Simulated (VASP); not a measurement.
# K3Ba (P1) in VASP: a series of runs

K3Ba is run at these levels: r2SCAN; tasks: single point.

All numbers are computed with VASP 6.6.1; they aren't measurements. Logs are shortened: lines on timing, memory, paths and dates and some standing lists are left out, and cuts for length are marked.

**1. The cell of the first run**

The typed cell holds 4 atoms: a = 6.583 Å, b = 6.545 Å, c = 6.672 Å, α = 87.33°, β = 87.80°, γ = 91.03°.

**2. Single point, r2SCAN**

File POSCAR:

```
K3Ba
1.0
    6.5811846540     -0.0603989981      0.1278661766
   -0.0603989981      6.5432281266      0.1548410680
    0.1278661766      0.1548410680      6.6692673582
K Ba
3 1
Direct
    0.0230000000      0.5111300000      0.4865300000
    0.4838300000      0.0313900000      0.4844300000
    0.5046100000      0.5198200000      0.0191900000
    0.0141000000      0.9838900000      0.9924700000
```

File INCAR.step1:

```
ALGO = Normal
EDIFF = 1E-4
ENCUT = 520
GGA = PE
ISMEAR = 1
LASPH = True
LCHARG = False
LREAL = False
LWAVE = True
NBANDS = 26
NELM = 60
PREC = Accurate
SIGMA = 0.15
```

File INCAR.step2:

```
ALGO = Normal
EDIFF = 1E-6
ENCUT = 520
ISIF = 2
ISMEAR = 1
ISTART = 1
LASPH = True
LCHARG = False
LMIXTAU = True
LREAL = False
LWAVE = False
METAGGA = R2SCAN
NBANDS = 26
NELM = 60
PREC = Accurate
SIGMA = 0.15
```

File KPOINTS:

```
k-points
0
Gamma
  3 3 3
```

Potentials or basis: VASP PAW PBE potentials, release 64 (K_sv, Ba_sv).

Command:

```
> cat potpaw_PBE.64/K_sv/POTCAR potpaw_PBE.64/Ba_sv/POTCAR > POTCAR
> cp INCAR.step1 INCAR
> mpirun -np 1 vasp_std > vasp.out
> cp INCAR.step2 INCAR
> mpirun -np 1 vasp_std > vasp.out
```

OUTCAR:

```text
EDIFF = 1E-6
   ENCUT = 520
   ISIF = 2
   ISMEAR = 1
   ISTART = 1
   LASPH = True
   LREAL = False
   METAGGA = R2SCAN
   NELM = 60
   PREC = Accurate

 ion  position               nearest neighbor table
   1  0.023  0.511  0.487-
   2  0.484  0.031  0.484-
   3  0.505  0.520  0.019-
   4  0.014  0.984  0.992-

  LATTYP: Found a triclinic cell.
 ALAT       =     6.6722899076
 B/A-ratio  =     1.3677529505
 C/A-ratio  =     3.0177574513
 COS(alpha) =     0.0048877511
 COS(beta)  =     0.6805429295
 COS(gamma) =     0.6976550108

  Lattice vectors:

 A1 = (  -0.1278661766,  -0.1548410680,  -6.6692673582)
 A2 = (  -0.1882651747,   6.3883870586,  -6.5144262902)
 A3 = (   6.4462502970, -13.4565373873, -13.5203506758)

Analysis of symmetry for initial positions (statically):
=====================================================================
 Subroutine PRICEL returns:
 Original cell was already a primitive cell.

 Routine SETGRP: Setting up the symmetry group for a
 triclinic supercell.

 Subroutine GETGRP returns: Found  1 space group operations
 (whereof  1 operations were pure point group operations)
 out of a pool of  2 trial point group operations.

The static configuration has the point symmetry C_1 .

Analysis of symmetry for dynamics (positions and initial velocities):
=====================================================================
 Subroutine PRICEL returns:
 Original cell was already a primitive cell.

 Routine SETGRP: Setting up the symmetry group for a
 triclinic supercell.

 Subroutine GETGRP returns: Found  1 space group operations
 (whereof  1 operations were pure point group operations)
 out of a pool of  2 trial point group operations.

The dynamic configuration has the point symmetry C_1 .

 Subroutine INISYM returns: Found  1 space group operations
 (whereof  1 operations are pure point group operations),
 and found     1 'primitive' translations

----------------------------------------------------------------------------------------

                                     Primitive cell

  volume of cell :     286.9018

  direct lattice vectors                    reciprocal lattice vectors
     6.581184654 -0.060398998  0.127866177     0.152019138  0.001473034 -0.002948778
[... 69 lines left out ...]
 SYSTEM =  unknown system
   PREC   = accura    normal or accurate (medium, high low for compatibility)
   ISTART =      1    job   : 0-new  1-cont  2-samecut
   ICHARG =      0    charge: 1-file 2-atom 10-const
   ISPIN  =      1    spin polarized calculation?
   LNONCOLLINEAR =      F non collinear calculations
   LSORBIT =      F    spin-orbit coupling
   LASPH  =      T    aspherical Exc in radial PAW
   ENCUT  =  520.0 eV  38.22 Ry    6.18 a.u.  12.24 12.17 12.41*2*pi/ulx,y,z
   NELM   =     60;   NELMIN=  2; NELMDL=  0     # of ELM steps
   EDIFF  = 0.1E-05   stopping-criterion for ELM
   LREAL  =      F    real-space projection
[... 7 lines left out ...]
   TEBEG  =    0.0;   TEEND  =   0.0 temperature during run
   PSTRESS=    0.0 pullay stress
   NELECT =      37.0000    total number of electrons
   NUPDOWN=      -1.0000    fix difference up-down
   EMIN   =  10.00;   EMAX   =-10.00  energy-range for DOS
   EFERMI =   0.00;   METHOD = LEGACY
   ISMEAR =     1;   SIGMA  =   0.15  broadening in eV -4-tet -1-fermi 0-gaus
   EFERMI_NEDOS =   21; number of points for ismear=-14 and -15
   IALGO  =     38    algorithm
   IMIX   =      4    mixing-type and parameters
     AMIX     =   0.40;   BMIX     =  1.00
     AMIX_MAG =   1.60;   BMIX_MAG =  1.00
  volume/ion in A,a.u.               =      71.73       484.03
  Fermi-wavevector in a.u.,A,eV,Ry     =   0.827112  1.563015  9.307940  0.684114
  Thomas-Fermi vector in A             =   1.939260
   LORBIT       =      0    0 simple, 1 ext, 2 COOP (PROOUT), +10 PAW based schemes
   METAGGA = R2SCAN    functional components
   LHFCALC =     F    Hartree Fock is set to
   AEXX    =    0.0000 exact exchange contribution
   IVDW    =     0    specifies the selected vdW correction
   LEPSILON=     F    determine dielectric tensor
   LRPA    =     F    only Hartree local field effects (RPA)
 non-spin polarized calculation
 Methfessel and Paxton  Order N= 1 SIGMA  =   0.15
  energy-cutoff  :      520.00
  volume of cell :      286.90
 maximum number of plane-waves:      7746
 NGX is ok and might be reduce to    50
   NGX = 25   NGY = 25   NGZ = 25

 number of electron      37.0000000 magnetization

 Free energy of the ion-electron system (eV)
  ---------------------------------------------------
  ext. energy  EPLUGINS =         0.00000000
  ---------------------------------------------------
  free energy    TOTEN  =       -43.85401767 eV

  energy without entropy =      -43.83961307  energy(sigma->0) =      -43.84921614

 E-fermi :   0.2245     XC(G=0):  -6.3737

 val. band max:        0.2174862562   @ k =  -0.3333  -0.3333   0.3333
 cond. band min:       0.2305864356   @ k =   0.3333   0.3333   0.3333
 fundamental gap:      0.0131001794
 Fermi energy:         0.2244579183

 k-point     1 :       0.0000    0.0000    0.0000
  band No.  band energies     occupation
      1     -33.0129      2.00000
      2     -33.0083      2.00000
      3     -33.0032      2.00000
      4     -30.7612      2.00000
      5     -15.7698      2.00000
      6     -15.7611      2.00000
[... 395 lines left out ...]
     25       2.2247     -0.00000
     26       2.2822     -0.00000

------------------------ aborting loop because EDIFF is reached ----------------------------------------

  FORCE on cell =-STRESS in cart. coord.  units (eV):
  Direction    XX          YY          ZZ          XY          YZ          ZX
  --------------------------------------------------------------------------------------
  -------------------------------------------------------------------------------------
  Total        0.5765465      0.5446800      0.5632423      0.0491400     -0.1982701     -0.1468592
  in kB        3.2196722      3.0417166      3.1453761      0.2744181     -1.1072215     -0.8201220
  external PRESSURE =       3.1355883 kB  Pullay stress =       0.0000000 kB

 VOLUME and BASIS-vectors are now :
 -----------------------------------------------------------------------------
  energy-cutoff  :      520.00
  volume of cell :      286.90
      direct lattice vectors                 reciprocal lattice vectors
     6.581184654 -0.060398998  0.127866177     0.152019138  0.001473034 -0.002948778
    -0.060398998  6.543228127  0.154841068     0.001473034  0.152928049 -0.003578788
     0.127866177  0.154841068  6.669267358    -0.002948778 -0.003578788  0.150081132

 POSITION                                       TOTAL-FORCE (eV/Angst)
 -----------------------------------------------------------------------------------
      0.18271      3.41839      3.32688        -0.107439     -0.056937      0.102617
      3.24422      0.25118      3.29752         0.165247     -0.043990      0.071171
      3.29199      3.37379      0.27300         0.064222     -0.092227     -0.122531
      0.16027      6.59064      6.77320        -0.122030      0.193155     -0.051257
 -----------------------------------------------------------------------------------
    total drift:                               -0.000167     -0.000337     -0.000319

  FREE ENERGIE OF THE ION-ELECTRON SYSTEM (eV)
  ---------------------------------------------------
  free  energy   TOTEN  =       -43.8540176733 eV

  energy  without entropy=      -43.8396130661  energy(sigma->0) =      -43.84921614
```

Wall time 3.5 min (1 thread of AMD EPYC 9R45 (Zen 5), shared host); peak memory 0.4 GiB.

What came out:

- Free energy: -43.8540 eV
- Pressure: 0.3 GPa
- Largest force: 0.234 eV/Å
- Band gap on the k mesh: zero (an odd number of electrons rules out a gap without spin polarisation)

Forces in eV/Å, atoms in the order of the input:
```
K   -0.107 -0.057  0.103
K    0.165 -0.044  0.071
K    0.064 -0.092 -0.123
Ba  -0.122  0.193 -0.051
```

Stress tensor (GPa, compression positive):
```
 0.32  0.03 -0.08
 0.03  0.30 -0.11
-0.08 -0.11  0.31
```

Levels at points of the mesh, in eV from the Fermi level:
| k point | band 15 | band 16 | band 17 | band 18 | band 19 | band 20 | band 21 | band 22 | band 23 | band 24 |
| --- | --- | --- | --- | --- | --- | --- | --- | --- | --- | --- |
| (0.00, 0.00, 0.00) | -15.67 | -15.67 | -2.43 | 0.10 | 0.11 | 1.13 | 1.19 | 1.23 | 1.24 | 1.49 |

Caveat: the PAW data sets were made with another functional, which shifts forces and pressure a little; spin-orbit coupling is left out, which moves the levels of the heavy elements.

**3. Single point, r2SCAN**

This run uses another cell than the first one, of 72.09 Å³/atom.

File POSCAR:

```
K3Ba
1.0
    6.5921900000     -0.0605000000      0.1280800000
   -0.0605000000      6.5541700000      0.1551000000
    0.1280800000      0.1551000000      6.6804200000
K Ba
3 1
Direct
    0.0230000000      0.5111300000      0.4865300000
    0.4838300000      0.0313900000      0.4844300000
    0.5046100000      0.5198200000      0.0191900000
    0.0141000000      0.9838900000      0.9924700000
```

File INCAR.step1:

```
ALGO = Normal ; EDIFF = 1E-4
ENCUT = 520 ; GGA = PE
ISMEAR = 1 ; LASPH = T
LCHARG = F ; LREAL = F
LWAVE = T ; NBANDS = 26
NELM = 100 ; PREC = Accurate
SIGMA = 0.15
```

File INCAR.step2:

```
ALGO = Normal ; EDIFF = 1E-7
ENCUT = 520 ; ISIF = 2
ISMEAR = 1 ; ISTART = 1
LASPH = T ; LCHARG = F
LMIXTAU = T ; LREAL = F
LWAVE = F ; METAGGA = R2SCAN
NBANDS = 26 ; NELM = 100
PREC = Accurate ; SIGMA = 0.15
```

KPOINTS is that of step 2.

Potentials or basis: VASP PAW PBE potentials, release 64 (K_sv, Ba_sv).

Command:

```
> cat potpaw_PBE.64/K_sv/POTCAR potpaw_PBE.64/Ba_sv/POTCAR > POTCAR
> cp INCAR.step1 INCAR
> mpirun -np 1 vasp_std > vasp.out
> cp INCAR.step2 INCAR
> mpirun -np 1 vasp_std > vasp.out
```

It took 4.1 min on 1 thread of AMD EPYC 9R45 (Zen 5), shared host; peak memory 0.4 GiB.

The run converged. Its results:

| Property | Result |
| --- | --- |
| Free energy | -43.8569 eV |
| Pressure | 0.3 GPa |
| Largest force | 0.232 eV/Å |
| Band gap on the k mesh | zero (an odd number of electrons rules out a gap without spin polarisation) |

Forces in eV/Å, atoms in the order of the input:
```
K   -0.106 -0.056  0.102
K    0.164 -0.044  0.070
K    0.063 -0.091 -0.121
Ba  -0.121  0.192 -0.050
```

Stress tensor (GPa, compression positive):
```
 0.29  0.03 -0.08
 0.03  0.28 -0.11
-0.08 -0.11  0.29
```

Levels at points of the mesh, in eV from the Fermi level:
```
           k point  band 16  band 17  band 18  band 19  band 20  band 21  band 22  band 23
(0.00, 0.00, 0.00)   -15.68    -2.42     0.11     0.11     1.13     1.19     1.23     1.24
```

Caveat: the PAW data sets were made with another functional, which shifts forces and pressure a little; spin-orbit coupling is left out, which moves the levels of the heavy elements.

**4. Single point, r2SCAN**

This run uses another cell than the first one, of 72.09 Å³/atom.

Changes to POSCAR since step 3:

```diff
@@ -8,3 +8,3 @@
 Direct
-    0.0230000000      0.5111300000      0.4865300000
+    0.0237588267      0.5111373529      0.4865152807
     0.4838300000      0.0313900000      0.4844300000
```

File INCAR.step1:

```
PREC = Accurate
ENCUT = 520
ISMEAR = 1
SIGMA = 0.15
LREAL = F
LASPH = T
NELM = 80
NBANDS = 26
GGA = PE
ALGO = Normal
EDIFF = 1E-4
LWAVE = T
LCHARG = F
```

File INCAR.step2:

```
PREC = Accurate
ENCUT = 520
EDIFF = 1E-6
ISMEAR = 1
SIGMA = 0.15
LREAL = F
LASPH = T
NELM = 80
ALGO = Normal
ISIF = 2
LWAVE = F
LCHARG = T
METAGGA = R2SCAN
LMIXTAU = T
LELF = T
LVHAR = T
NBANDS = 26
ISTART = 1
```

File KPOINTS:

```
Automatic mesh
0
Gamma
  3 3 3
```

Potentials or basis: VASP PAW PBE potentials, release 64 (K_sv, Ba_sv).

Command:

```
> cat potpaw_PBE.64/K_sv/POTCAR potpaw_PBE.64/Ba_sv/POTCAR > POTCAR
> cp INCAR.step1 INCAR
> mpirun -np 1 vasp_std > vasp.out
> cp INCAR.step2 INCAR
> mpirun -np 1 vasp_std > vasp.out
```

OUTCAR:

```text
PREC = Accurate
   ENCUT = 520
   EDIFF = 1E-6
   ISMEAR = 1
   LREAL = F
   LASPH = T
   NELM = 80
   ISIF = 2
   METAGGA = R2SCAN
   ISTART = 1

 ion  position               nearest neighbor table
   1  0.024  0.511  0.487-
   2  0.484  0.031  0.484-
   3  0.505  0.520  0.019-
   4  0.014  0.984  0.992-

  LATTYP: Found a triclinic cell.
[... 595 lines left out ...]

  FORCE on cell =-STRESS in cart. coord.  units (eV):
  Direction    XX          YY          ZZ          XY          YZ          ZX
  --------------------------------------------------------------------------------------
  -------------------------------------------------------------------------------------
  Total        0.5325967      0.5022120      0.5187272      0.0471476     -0.1957167     -0.1462323
  in kB        2.9593671      2.7905351      2.8823016      0.2619752     -1.0874978     -0.8125378
  external PRESSURE =       2.8774013 kB  Pullay stress =       0.0000000 kB

 VOLUME and BASIS-vectors are now :
 -----------------------------------------------------------------------------
  energy-cutoff  :      520.00
  volume of cell :      288.34
      direct lattice vectors                 reciprocal lattice vectors
     6.592190000 -0.060500000  0.128080000     0.151765349  0.001470575 -0.002943856
    -0.060500000  6.554170000  0.155100000     0.001470575  0.152672743 -0.003572813
     0.128080000  0.155100000  6.680420000    -0.002943856 -0.003572813  0.149830578

 POSITION                                       TOTAL-FORCE (eV/Angst)
 -----------------------------------------------------------------------------------
      0.18801      3.42410      3.33245        -0.108710     -0.056328      0.101752
      3.24965      0.25160      3.30303         0.165002     -0.044312      0.070292
      3.29749      3.37944      0.27345         0.064579     -0.091387     -0.121833
      0.16054      6.60166      6.78452        -0.120871      0.192026     -0.050211
 -----------------------------------------------------------------------------------
    total drift:                               -0.000223     -0.000319     -0.000334

  FREE ENERGIE OF THE ION-ELECTRON SYSTEM (eV)
  ---------------------------------------------------
  free  energy   TOTEN  =       -43.8563254265 eV

  energy  without entropy=      -43.8420140651  energy(sigma->0) =      -43.85155497
```

OUTCAR.step1:

```text
PREC = Accurate
   ENCUT = 520
   ISMEAR = 1
   LREAL = F
[... 627 lines left out ...]
      0.18801      3.42410      3.33245        -0.096159     -0.050591      0.090737
      3.24965      0.25160      3.30303         0.143638     -0.052102      0.060254
      3.29749      3.37944      0.27345         0.055279     -0.079941     -0.111335
      0.16054      6.60166      6.78452        -0.102757      0.182634     -0.039656
 -----------------------------------------------------------------------------------
    total drift:                               -0.002943      0.000759     -0.002691

  FREE ENERGIE OF THE ION-ELECTRON SYSTEM (eV)
  ---------------------------------------------------
  free  energy   TOTEN  =        -4.4712438273 eV

  energy  without entropy=       -4.4519300116  energy(sigma->0) =       -4.46480589
```

OSZICAR.step1:

```text
N       E                     dE             d eps       ncg     rms          rms(c)
DAV:   1     0.279277315069E+03    0.27928E+03   -0.15058E+04   728   0.113E+03
DAV:   2     0.179119631502E+02   -0.26137E+03   -0.25778E+03   974   0.305E+02
DAV:   3    -0.351052027604E+01   -0.21422E+02   -0.21270E+02  1160   0.673E+01
DAV:   4    -0.441757645419E+01   -0.90706E+00   -0.90236E+00   976   0.139E+01
DAV:   5    -0.446912338442E+01   -0.51547E-01   -0.51528E-01  1088   0.247E+00    0.398E+00
DAV:   6    -0.446652077811E+01    0.26026E-02   -0.37438E-02   922   0.102E+00    0.253E+00
DAV:   7    -0.447136083675E+01   -0.48401E-02   -0.45803E-02   974   0.939E-01    0.160E-01
DAV:   8    -0.447120762282E+01    0.15321E-03   -0.63648E-03   976   0.386E-01    0.840E-02
DAV:   9    -0.447124382729E+01   -0.36204E-04   -0.39737E-04   710   0.902E-02
   1 F= -.44712438E+01 E0= -.44648059E+01  d E =-.193138E-01
```

Run time: 3.7 min. Hardware: 1 thread of AMD EPYC 9R45 (Zen 5), shared host; peak memory 0.4 GiB.

What came out:

| Item | Value |
| --- | --- |
| Free energy | -43.8563 eV |
| Pressure | 0.3 GPa |
| Largest force | 0.232 eV/Å |
| Band gap on the k mesh | zero (an odd number of electrons rules out a gap without spin polarisation) |

Forces in eV/Å, atoms in the order of the input:
```
K   -0.109 -0.056  0.102
K    0.165 -0.044  0.070
K    0.065 -0.091 -0.122
Ba  -0.121  0.192 -0.050
```

Stress tensor (GPa, compression positive):
```
 0.30  0.03 -0.08
 0.03  0.28 -0.11
-0.08 -0.11  0.29
```

Levels at points of the mesh, in eV from the Fermi level:
```
           k point  band 16  band 17  band 18  band 19  band 20  band 21  band 22  band 23
(0.00, 0.00, 0.00)   -15.68    -2.42     0.11     0.11     1.13     1.19     1.23     1.24
```

Caveat: the PAW data sets were made with another functional, which shifts forces and pressure a little; spin-orbit coupling is left out, which moves the levels of the heavy elements.

**5. Summary**

```csv
cell,gap on the mesh (eV),pressure (GPa),largest force (eV/Å)
"a = 6.583, b = 6.545, c = 6.672 Å, angles 87.3, 87.8, 91.0°, 4 atoms, atomic positions A",none,0.3,0.23
"a = 6.594, b = 6.556, c = 6.683 Å, angles 87.3, 87.8, 91.0°, 4 atoms, atomic positions A",none,0.3,0.23
"a = 6.594, b = 6.556, c = 6.683 Å, angles 87.3, 87.8, 91.0°, 4 atoms, atomic positions B",none,0.3,0.23
```

Alike in all rows: task single point; level r2SCAN; potentials or basis VASP PAW PBE potentials, release 64 (K_sv, Ba_sv); no spin polarisation; k mesh 3 × 3 × 3; cutoff (eV) 520; smearing methfessel-paxton 0.15 eV.

Caveats: the PAW data sets were made with another functional, which shifts forces and pressure a little; spin-orbit coupling is left out, which moves the levels of the heavy elements.

Total energies depend on the potentials used, so only differences within one code and one set of settings carry meaning.
